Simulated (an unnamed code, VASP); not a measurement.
# RbH in two plane-wave programs, part 2 of 2

One calculation is typed for both programs; each brings its own data sets and cutoff. How far apart do they land? The cell is taken from a series of VASP runs on this material, whose earlier steps may have relaxed, scaled or displaced it; both programs get it as it stands.

VASP 6.6.1 and the unnamed code.

So far: Starting point; VASP: elastic constants, LDA.

### 3. The unnamed code: elastic constants, LDA

Level of this step: the unnamed code beside VASP: Kohn-Sham DFT, plane waves, LDA (unnamed code).

The unnamed code runs on its default PAW (the set named soft_2) files.

The same cell, functional (in two slightly different forms), mesh and smearing now go to the unnamed code, which takes its cutoff from its data sets.

input.yaml

```yaml
crystal:
  lattice:
    - [0.0, 2.8928671574, 2.8928671574]
    - [2.8928671574, 0.0, 2.8928671574]
    - [2.8928671574, 2.8928671574, 0.0]
  atoms:
    - { symbol: Rb, position: [0.0, 0.0, 0.0] }
    - { symbol: H, position: [0.5, 0.5, 0.5] }
hamiltonian:
  xc: lda
  pseudopotentials: { kind: paw }
kpoints:
  mp_grid: { grid: [8, 8, 8] }
scf:
  occupations: { method: gaussian, width: 0.03 }
elastic:
  mode: relaxed_ion
  stencil: two_point
output:
  forces: true
  stress: true
```

Command:

```
> dft run input.yaml --threads 4 --pin off --max-ram 9216MiB --backend cpu --events-out ev --progress --plain --runs-dir out
```

Numbers of over 12 decimals in the logs are rounded to 6 here.

What it wrote:

```text
Engine: dft, x86_64-unknown-linux-gnu
Pseudopotentials: kind: paw
Pseudopotential: Rb, paw, valence charge 9, recommended cutoff 420 eV (normal), Rb.paw
Pseudopotential: H, paw, valence charge 1, recommended cutoff 420 eV (normal), H.paw
Functional definition: SPW92
  exchange = slater_x
  correlation = pw_c
Crystal: 2 atoms, lattice volume = 48.419 Å³
Basis set: ecut = 420 eV, 941 PW (Γ)
Bands: 9, of which v1, the nominal top of the filled ones, is band 5 counted from 1 (4 counted from 0)
Symmetry: 48 space group operations
Space group: Fm-3m (ITA 225), of the structure as read, at distance tolerance 3.6e-5 Å
k-points: 29 of 512
Non-local potential: Rb, projectors of the file, l = 0: 3, l = 1: 2, l = 2: 2
Non-local potential: H, projectors of the file, l = 0: 2, l = 1: 1
PAW form: soft (Blöchl's): semilocal exchange-correlation on the pseudo side does not see the compensation charge
PAW frozen core: Rb, regenerated for the run's functional, and the local potential with it (the file was generated under x = pbe(κ = 0.804, μ = 0.219515), c = pbe(β = 0.066725))
PAW one-centre angular grid: Rb, 110 points (default); XC on 64 Gauss nodes
PAW one-centre angular grid: H, 110 points (default); XC on 64 Gauss nodes
Initial density: superposition of atomic densities (neutral atoms: chi_scale 0, normalization atom), corrected by the library's trained network
Initial wavefunctions: pseudopotential atomic-orbital guess
Functional: x = slater, c = lda
SCF iter   1: F=—  HF=-3186.799405 eV  |F-HF|=—  |Δ(HF+E_count)|=         —  Δρ=9.41e-3  dr2=4.23e-2  ethr=1.77e-3  ⟨swp⟩=6.9  Hψ=2211  notcnv=0
preconditioner: auto → none  [insulator: Δε(μ)=2.221 eV  Ē_g=13.984 eV  σ=0.030 eV  W_gap=1.00  n_scr=8 (ndim 8)  ℏωp=15.1 eV  f_vac=0.017  D(μ)=0.00/eV (n_scr^D=0)  ε∞_Penn≈2.2]
SCF iter   2: F=—  HF=-3186.785447 eV  |F-HF|=—  |Δ(HF+E_count)|=   1.40e-2  Δρ=2.09e-3  dr2=1.50e-3  ethr=4.23e-4  ⟨swp⟩=2.0  Hψ=555  notcnv=0
SCF iter   3: F=—  HF=-3186.785055 eV  |F-HF|=—  |Δ(HF+E_count)|=   3.91e-4  Δρ=6.29e-4  dr2=9.72e-5  ethr=1.50e-5  ⟨swp⟩=1.9  Hψ=310  notcnv=0
SCF iter   4: F=—  HF=-3186.785042 eV  |F-HF|=—  |Δ(HF+E_count)|=   1.31e-5  Δρ=6.34e-5  dr2=8.09e-7  ethr=9.72e-7  ⟨swp⟩=2.0  Hψ=342  notcnv=0
SCF iter   5: F=—  HF=-3186.785046 eV  |F-HF|=—  |Δ(HF+E_count)|=   4.19e-6  Δρ=7.01e-6  dr2=8.51e-9  ethr=8.09e-9  ⟨swp⟩=2.1  Hψ=402  notcnv=0
SCF iter   6: F=—  HF=-3186.785047 eV  |F-HF|=—  |Δ(HF+E_count)|=   2.21e-9  Δρ=1.32e-6  dr2=8.02e-10  ethr=8.51e-11  ⟨swp⟩=2.0  Hψ=395  notcnv=0
SCF iter   7: F=—  HF=-3186.785047 eV  |F-HF|=—  |Δ(HF+E_count)|=  2.86e-10  Δρ=1.49e-7  dr2=6.18e-12  ethr=8.02e-12  ⟨swp⟩=2.8  Hψ=406  notcnv=0
SCF iter   8: F=—  HF=-3186.785047 eV  |F-HF|=—  |Δ(HF+E_count)|=  4.55e-13  Δρ=2.69e-8  dr2=2.44e-13  ethr=6.18e-14 (applied; sched 1.00e-12)  ⟨swp⟩=2.0  Hψ=405  notcnv=0
SCF iter   9: F=-3186.785047 eV  HF=-3186.785047 eV  |F-HF|=4.55e-13  |Δ(HF+E_count)|=  9.09e-13  Δρ=1.07e-9  dr2=3.80e-16  ethr=1.00e-12  ⟨swp⟩=4.8  Hψ=834  notcnv=0
SCF 1 converged in 9 iterations: F = -3186.785047 eV  dr2 = 3.80e-16
  greatest PAW one-centre occupation: 0.974 electrons in one spin orbital (limit 2), on the Rb atom at site 0 (counted from 0), in its partial waves of l = 0
Crystal: 2 atoms, lattice volume = 48.322 Å³
Symmetry: 16 space group operations
k-points: 59 of 512
Initial density: handed on by an earlier stage of this run
Initial wavefunctions: those handed on with the density
iter 1 solved again at ethr=1.46e-7 eV; its pass at ethr=3.10e-3 eV (dr2=1.46e-5 eV) is discarded
[...]
preconditioner: auto → none  [insulator: Δε(μ)=2.426 eV  Ē_g=13.982 eV  σ=0.030 eV  W_gap=1.00  n_scr=8 (ndim 8)  ℏωp=15.1 eV  f_vac=0.007  D(μ)=0.00/eV (n_scr^D=0)  ε∞_Penn≈2.2]
[...]
SCF 2 converged in 7 iterations: F = -3186.785023 eV  dr2 = 2.08e-15
Crystal: 2 atoms, lattice volume = 48.516 Å³
[...]
preconditioner: auto → none  [insulator: Δε(μ)=2.428 eV  Ē_g=13.976 eV  σ=0.030 eV  W_gap=1.00  n_scr=8 (ndim 8)  ℏωp=15.1 eV  f_vac=0.007  D(μ)=0.00/eV (n_scr^D=0)  ε∞_Penn≈2.2]
[...]
SCF 3 converged in 4 iterations: F = -3186.785027 eV  dr2 = 8.66e-14
Symmetry: 8 space group operations
k-points: 95 of 512
iter 1 solved again at ethr=6.27e-8 eV; its pass at ethr=3.10e-3 eV (dr2=6.27e-6 eV) is discarded
SCF iter   1: F=—  HF=-3186.785042 eV  |F-HF|=—  |Δ(HF+E_count)|=         —  Δρ=1.98e-5  dr2=2.65e-7  ethr=6.27e-8  ⟨swp⟩=3.0  Hψ=7808  notcnv=0
preconditioner: auto → none  [insulator: Δε(μ)=2.422 eV  Ē_g=13.980 eV  σ=0.030 eV  W_gap=1.00  n_scr=8 (ndim 8)  ℏωp=15.1 eV  f_vac=0.007  D(μ)=0.00/eV (n_scr^D=0)  ε∞_Penn≈2.2]
SCF iter   2: F=—  HF=-3186.785042 eV  |F-HF|=—  |Δ(HF+E_count)|=   5.29e-8  Δρ=1.01e-5  dr2=6.59e-8  ethr=2.65e-9  ⟨swp⟩=1.2  Hψ=894  notcnv=0
SCF iter   3: F=—  HF=-3186.785042 eV  |F-HF|=—  |Δ(HF+E_count)|=   2.28e-8  Δρ=2.52e-7  dr2=2.07e-11  ethr=6.59e-10  ⟨swp⟩=1.1  Hψ=867  notcnv=0
SCF iter   4: F=—  HF=-3186.785042 eV  |F-HF|=—  |Δ(HF+E_count)|=  1.24e-10  Δρ=7.32e-8  dr2=1.93e-12  ethr=2.07e-13 (applied; sched 1.00e-12)  ⟨swp⟩=3.5  Hψ=1730  notcnv=0
SCF iter   5: F=-3186.785042 eV  HF=-3186.785042 eV  |F-HF|=0.00e0  |Δ(HF+E_count)|=  9.09e-13  Δρ=1.43e-8  dr2=6.44e-14  ethr=1.00e-12  ⟨swp⟩=3.6  Hψ=3573  notcnv=0
SCF 4 converged in 5 iterations: F = -3186.785042 eV  dr2 = 6.44e-14
iter 1 solved again at ethr=1.00e-12 eV; its pass at ethr=3.10e-3 eV (dr2=3.26e-11 eV) is discarded
SCF iter   1: F=—  HF=-3186.785042 eV  |F-HF|=—  |Δ(HF+E_count)|=         —  Δρ=5.70e-7  dr2=3.08e-11  ethr=1.00e-12  ⟨swp⟩=4.0  Hψ=8021  notcnv=0
SCF iter   2: F=—  HF=-3186.785042 eV  |F-HF|=—  |Δ(HF+E_count)|=  1.22e-10  Δρ=2.79e-7  dr2=5.80e-12  ethr=3.08e-13 (applied; sched 1.00e-12)  ⟨swp⟩=1.8  Hψ=936  notcnv=0
SCF iter   3: F=-3186.785042 eV  HF=-3186.785042 eV  |F-HF|=4.55e-13  |Δ(HF+E_count)|=  4.23e-11  Δρ=2.93e-8  dr2=7.21e-14  ethr=1.00e-12  ⟨swp⟩=4.0  Hψ=3566  notcnv=0
SCF 5 converged in 3 iterations: F = -3186.785042 eV  dr2 = 7.21e-14
SCF converged after 9 iterations
Free energy (F): -3186.785047 eV
Harris-Foulkes:  -3186.785047 eV  (|F-HF|=4.55e-13)
Internal energy: -3186.785047 eV  (E = F + TS)
E sigma→0 (E₀):  -3186.785047 eV
Fermi energy:    4.103184 eV
--- Per-component energies (eV) ---
  E_band       = -86.193994
  E_kinetic    = 205.927791
  E_local      = -552.694398  (includes V_loc(G=0)·N_el)
  E_nonlocal   = 178.818454
  E_hartree    = 134.981701
  E_xc         = -137.841557
  E_vxc        = -147.834858  (∫ρ·V_xc dr)
  E_paw        = -2523.991383  (= ΣΔE_a)
  E_vpaw       = -40.373367  (= ΣTr[D̂ρ^β])
  E_aug_tail   = -0.001018  (compensation charges beyond the density's cutoff)
  E_ewald      = -492.255896
  E_core_change = 0.271259  (= ΣΔE_core)
  E_smearing   = -0.000000  (= −TS)
  E_closure    = 0.000000  (closes the sum)
  Σ components = -3186.785047   (vs F -3186.785047, Δ=0.00e0)
--- Forces (eV/Å), atoms counted from 1 ---
  atom   1  Rb     0.00000000     0.00000000    -0.00000000
  atom   2  H      0.00000000    -0.00000000    -0.00000000
  max |Σ_I F_I| component: 1.87e-30 eV/Å
--- Stress (GPa, compression-positive) ---
        0.004658       0.000000      -0.000000
       -0.000000       0.004658      -0.000000
       -0.000000      -0.000000       0.004658
  P = ⅓ Tr σ = 0.0047 GPa (0.047 kbar)
--- Band table (eV; the first three rows and the last of 29) ---
  k-point 0: bands = ["-23.2524", "-7.0494", "-7.0494", "-7.0494", "0.5735", "9.5384", "9.5384", "9.5384", "10.0099"]
  k-point 1: bands = ["-23.2427", "-7.1744", "-7.0617", "-7.0617", "0.8521", "8.7618", "9.6533", "9.6533", "9.8126"]
  k-point 2: bands = ["-23.2191", "-7.4544", "-7.0909", "-7.0909", "1.5616", "7.2506", "9.5153", "9.5153", "9.9201"]
  k-point 28: bands = ["-23.1639", "-7.5004", "-7.5004", "-7.3273", "2.2643", "7.5802", "7.5802", "9.0008", "13.2083"]
--- Elastic constants: 2 strain directions × 2 members + reference (group order 48) ---
  dense FFT box of the reference and of every strained cell: 30×30×30
  strains applied: 11, 23; error gains: componentwise 1.00 (the most a stress slope's error grows in a printed constant), spectral 1.73 (1 for all six strains in a standard setting)
  C = ∂σ_k/∂η_j (tension-positive GPa; Voigt order 11 22 33 23 13 12):
        35.225      4.511      4.511     -0.000     -0.000      0.000
         4.511     35.225      4.511      0.000     -0.000     -0.000
         4.511      4.511     35.225     -0.000      0.000      0.000
        -0.000      0.000      0.000      7.580     -0.000     -0.000
        -0.000      0.000     -0.000      0.000      7.580      0.000
        -0.000      0.000      0.000     -0.000     -0.000      7.580
  reference stress σ⁰ (GPa):     -0.005     -0.005     -0.005      0.000      0.000      0.000
  C* (energy form; C + prestress term) asymmetry max|C*_kj − C*_jk| = 2.665e-15 GPa — a small one proves nothing (zero by symmetry where the batch's group is 432, −43m or m−3m); a large one is finite-difference/SCF noise where every solve meets its electron count
  moduli (Voigt/Reuss/Hill, GPa): K = 14.75/14.75/14.75   G = 10.69/9.51/10.10   E = 24.67   ν = 0.221
  mechanically stable: yes (min eigenvalue of sym C = 7.58 GPa)
  strain η (Voigt 11):  stress-route row diagonal C_11 = 35.23 GPa, energy-path curvature d²(F+E_count+ΔE)/dδ²/Ω₀ = 35.23 GPa
         δ    σ_11 (GPa)             F (eV)   n_scf  n_hpsi   n_pw
    -2.000e-3      -0.0759       -3186.7850225       7   10870    960   relax 0 steps, max|allowed force component| 0.00e0 eV/Å
     2.000e-3       0.0650       -3186.7850267       4    8894    960   relax 0 steps, max|allowed force component| 2.47e-31 eV/Å
  strain η (Voigt 23):  stress-route row diagonal C_44 = 7.58 GPa, energy-path curvature d²(F+E_count+ΔE)/dδ²/Ω₀ = 7.57 GPa
         δ    σ_23 (GPa)             F (eV)   n_scf  n_hpsi   n_pw
    -2.000e-3      -0.0152       -3186.7850418       5   16202    960   relax 0 steps, max|allowed force component| 4.44e-31 eV/Å
     2.000e-3       0.0152       -3186.7850418       3   13851    960   relax 0 steps, max|allowed force component| 1.82e-30 eV/Å
```

Wall time 1.5 s (4 threads of Intel Xeon 6975P-C (Granite Rapids), shared host); peak memory 0.39 GiB; 4.4 s of CPU time.

The run ends at a pressure of 0.00 GPa.

### 4. Differences

Known differences besides the potentials themselves: the two LDA forms differ slightly; the cutoff is 420 eV in the unnamed code and 700 eV in VASP; VASP's log shows a relativistic correction to its local exchange, the unnamed code's none. Total energies have different zeros and are not compared.

The two programs side by side:

```tsv
quantity	unnamed code	VASP	difference
C11 (GPa)	35.2	35.8	-1.54 %
C22 (GPa)	35.2	35.8	-1.54 %
C33 (GPa)	35.2	35.8	-1.54 %
C12 (GPa)	4.5	4.5	-0.44 %
C13 (GPa)	4.5	4.5	-0.44 %
C23 (GPa)	4.5	4.5	-0.44 %
C44 (GPa)	7.6	7.6	-0.26 %
C55 (GPa)	7.6	7.6	-0.26 %
C66 (GPa)	7.6	7.6	-0.26 %
```

### 5. The unnamed code: zone-centre phonons, LDA

Second derivatives magnify differences that forces hide, and they need a tight electronic threshold. The cell compared in this pair holds 46.97 Å³, against 48.42 Å³ for the pair before.

The cell is taken from a series of VASP runs on this material, whose earlier steps may have relaxed, scaled or displaced it; both programs get it as it stands.

input.yaml

```yaml
crystal:
  lattice:
    - [0.0, 2.8636442791, 2.8636442791]
    - [2.8636442791, 0.0, 2.8636442791]
    - [2.8636442791, 2.8636442791, 0.0]
  atoms:
    - { symbol: Rb, position: [0.0, 0.0, 0.0] }
    - { symbol: H, position: [0.5, 0.5, 0.5] }
hamiltonian:
  xc: lda
  pseudopotentials: { kind: paw }
kpoints:
  mp_grid: { grid: [12, 12, 12] }
scf:
  occupations: { method: fixed }
phonons:
  method: dfpt
  qpoints: [[0, 0, 0]]
  dielectric: true
  rigid_motions: translations
```

What it wrote:

```text
[...]
Crystal: 2 atoms, lattice volume = 46.966 Å³
Basis set: ecut = 420 eV, 941 PW (Γ), exchange–correlation on 60×60×60 points (8 copies of the dense FFT grid, shifted against one another)
Bands: 9, of which v1, the nominal top of the filled ones, is band 5 counted from 1 (4 counted from 0)
Symmetry: 48 space group operations
k-points: 163 of 1728 (irreducible under 8 space group operations, time reversal used)
[...]
780.79      1            24.5840
  optical modes at Γ + LO–TO along q̂ = [0.0000, 0.0000, 1.0000]:
      ω (cm⁻¹)  modes    IR ((D/Å)²/amu)
        508.39      2            49.1681
        780.79      1            24.5840
--- Phonons (arbitrary-q DFPT): 1 explicit q-point ---
  q = [0, 0, 0] (of the zone-centre solve; hermiticity 1.18e-7, symmetrization 1.06e-14): -0.00 -0.00 0.00 508.39 508.39 508.39
  sum rule: each row above includes the acoustic sum rule's correction from the zone centre's row sums; it moved no ω² by more than (4.87 cm⁻¹)²
[key lines of the parts left out:]
SCF converged after 7 iterations
Free energy (F): -3186.782898 eV
Fermi energy:    3.143600 eV
```

The job ended after 7.8 s (4 threads; peak memory 0.56 GiB; 27 s of CPU time).

### 6. VASP: zone-centre phonons, LDA

The same cell, functional (in two slightly different forms) and mesh now go to VASP, with its own data sets and cutoff.

INCAR

```
SYSTEM = RbH
PREC = Accurate
ENCUT = 500
EDIFF = 1E-08
NELM = 100
ISMEAR = 0
SIGMA = 0.03
LREAL = .FALSE.
ALGO = Normal
GGA = CA
NBANDS = 11
LORBIT = 11
LWAVE = .FALSE.
LCHARG = .FALSE.
KPAR = 4
IBRION = 8
LEPSILON = .TRUE.
LPEAD = .TRUE.
ISIF = 2
```

POSCAR

```
RbH
1.0
    0.0000000000      2.8636442791      2.8636442791
    2.8636442791      0.0000000000      2.8636442791
    2.8636442791      2.8636442791      0.0000000000
Rb H
1 1
Direct
    0.0000000000      0.0000000000      0.0000000000
    0.5000000000      0.5000000000      0.5000000000
```

KPOINTS

```
Automatic mesh
0
Gamma
12 12 12
0 0 0
```

Potentials, in the order of the species: Rb_sv and H (LDA family, release 64).

Command:

```
> mpirun -np 4 vasp_std
```

What it wrote:

```text
[... set-up lines as in an earlier step ...]
 entering main loop
       N       E                     dE             d eps       ncg     rms          rms(c)
DAV:   1     0.310534891045E+02    0.31053E+02   -0.44994E+03  1584   0.773E+02
DAV:   2    -0.397895429716E+01   -0.35032E+02   -0.33726E+02  1856   0.134E+02
DAV:   3    -0.563276019805E+01   -0.16538E+01   -0.16503E+01  2076   0.267E+01
DAV:   4    -0.568641448378E+01   -0.53654E-01   -0.53636E-01  2067   0.421E+00
[...]
DAV:  13    -0.496145542905E+01    0.58099E-06   -0.18478E-06  1788   0.559E-03    0.267E-03
DAV:  14    -0.496145540562E+01    0.23430E-07   -0.14579E-07  1813   0.139E-03    0.694E-04
DAV:  15    -0.496145540574E+01   -0.11994E-09   -0.50949E-09  1259   0.347E-04
   1 F= -.49614554E+01 E0= -.49614554E+01  d E =-.209752E-12
 Linear response reoptimize wavefunctions to high precision
DAV:   1    -0.496145540577E+01   -0.37971E-10   -0.27584E-10  1190   0.764E-05
 Linear response to external field (no local field effect), progress :
  Direction:   1
[...]
RMM:  13    -0.223629485637E+00    0.46969E-08    0.76135E-08  8247   0.343E-05    0.133E-06
 first order change of Fermi-energy   0.18559E-02
 force on displaced ion       1 direction 1 :  -0.958   0.000   0.000
 Born effective charge ion    1 direction 1 :   1.030   0.000   0.000
 Linear response progress:
  Degree of freedom:   2/  2
       N       E                     dE             d eps       ncg     rms          rms(c)
RMM:   1    -0.154627009073E-01   -0.15463E-01   -0.85982E-03  7349   0.337E-01
RMM:   2    -0.152872509990E-01    0.17545E-03   -0.32577E-04  6378   0.680E-02    0.780E-02
RMM:   3    -0.156142980817E-01   -0.32705E-03   -0.10605E-04  6366   0.355E-02    0.442E-02
RMM:   4    -0.163012873006E-01   -0.68699E-03   -0.92073E-05  5892   0.351E-02    0.291E-03
[...]
RMM:  10    -0.163319037223E-01    0.46785E-08   -0.13477E-07  8553   0.767E-05    0.915E-06
RMM:  11    -0.163318383179E-01    0.65404E-07    0.40914E-08  8530   0.392E-05    0.650E-07
RMM:  12    -0.163318382750E-01    0.42821E-10   -0.53992E-08  8098   0.179E-05    0.774E-07
 first order change of Fermi-energy  -0.62179E-04
 force on displaced ion       2 direction 1 :  -0.958   0.000   0.000
 Born effective charge ion    2 direction 1 :  -1.030   0.000   0.000
 Born effective charges drift removed
 Linear response finished
```

From OUTCAR (step 6):

```text
  Total        0.1410556      0.1410556      0.1410556      0.0000000     -0.0000000      0.0000000
  in kB        4.8118681      4.8118681      4.8118681      0.0000000     -0.0000000      0.0000000
  external PRESSURE =       4.8118681 kB  Pullay stress =       0.0000000 kB

 POSITION                                       TOTAL-FORCE (eV/Angst)
 -----------------------------------------------------------------------------------
      0.00000      0.00000      0.00000        -0.000000      0.000000     -0.000000
      2.86364      2.86364      2.86364         0.000000     -0.000000      0.000000
 -----------------------------------------------------------------------------------
    total drift:                               -0.000000      0.000000      0.000000

 MACROSCOPIC STATIC DIELECTRIC TENSOR (including local field effects in DFT)
 ------------------------------------------------------
           3.181353     0.000000     0.000000
           0.000000     3.181353    -0.000000
           0.000000     0.000000     3.181353
 ------------------------------------------------------

 MACROSCOPIC STATIC DIELECTRIC TENSOR IONIC CONTRIBUTION
 ------------------------------------------------------
           4.263391    -0.000000    -0.000000
          -0.000000     4.263391     0.000000
          -0.000000     0.000000     4.263391
 ------------------------------------------------------

[... 2 further parts left out ...]
```

The dielectric response converges more slowly with the mesh than energies do, so tensor and charges may still move on a finer one.

### 7. Side by side

What differs besides the data sets and the points named for the pairs above, as far as they apply: the cutoff is 420 eV in the unnamed code and 500 eV in VASP. Total energies have different zeros and are not compared.

The two programs side by side:

```tsv
quantity	unnamed code	VASP	difference
ε∞ xx	3.18	3.18	-0.07 %
ε∞ yy	3.18	3.18	-0.07 %
ε∞ zz	3.18	3.18	-0.07 %
Born charge of Rb1 (mean of the diagonal) (e)	1.03	1.03	0.00
Born charge of H2 (mean of the diagonal) (e)	-1.03	-1.03	0.00
optical mode 1 to 3 (cm⁻¹)	508.4	513.4	-0.98 %
```

Modes are paired by rising frequency and degeneracy, not by their patterns, so a pair may still set unlike modes beside each other.

### 8. Summary of results

| Item | Value |
| --- | --- |
| difference in C11 (elastic constants, LDA) | -1.5 % |
| r.m.s. difference of the optical zone-centre modes, each program's sorted by frequency (zone-centre phonons, LDA) | 5.0 cm⁻¹ |
| difference in optical mode 1 to 3 (zone-centre phonons, LDA) | -1.0 % |

The difference in C11 is -1.5 % (elastic constants, LDA), within the 5 % picked in this series as the mark of a large difference. Among the rows given in per cent, the largest difference of the zone-centre phonons, LDA pair is in optical mode 1 to 3, -1.0 %. How closely two codes agree says nothing of how well the functional describes the real material.

[Lines on the potential files, build, host, timing and source positions are cut from VASP's logs without a mark.]

[Logs are printed without paths, hosts, clocks, repeated set-up lines and the standing remarks that a program may print on its own settings, such as how far it seeks lower states.]

[Hosts, paths, dates, database ids (printed as entryN), source tags and the programs' standing remarks are cut or masked in the printed files.]
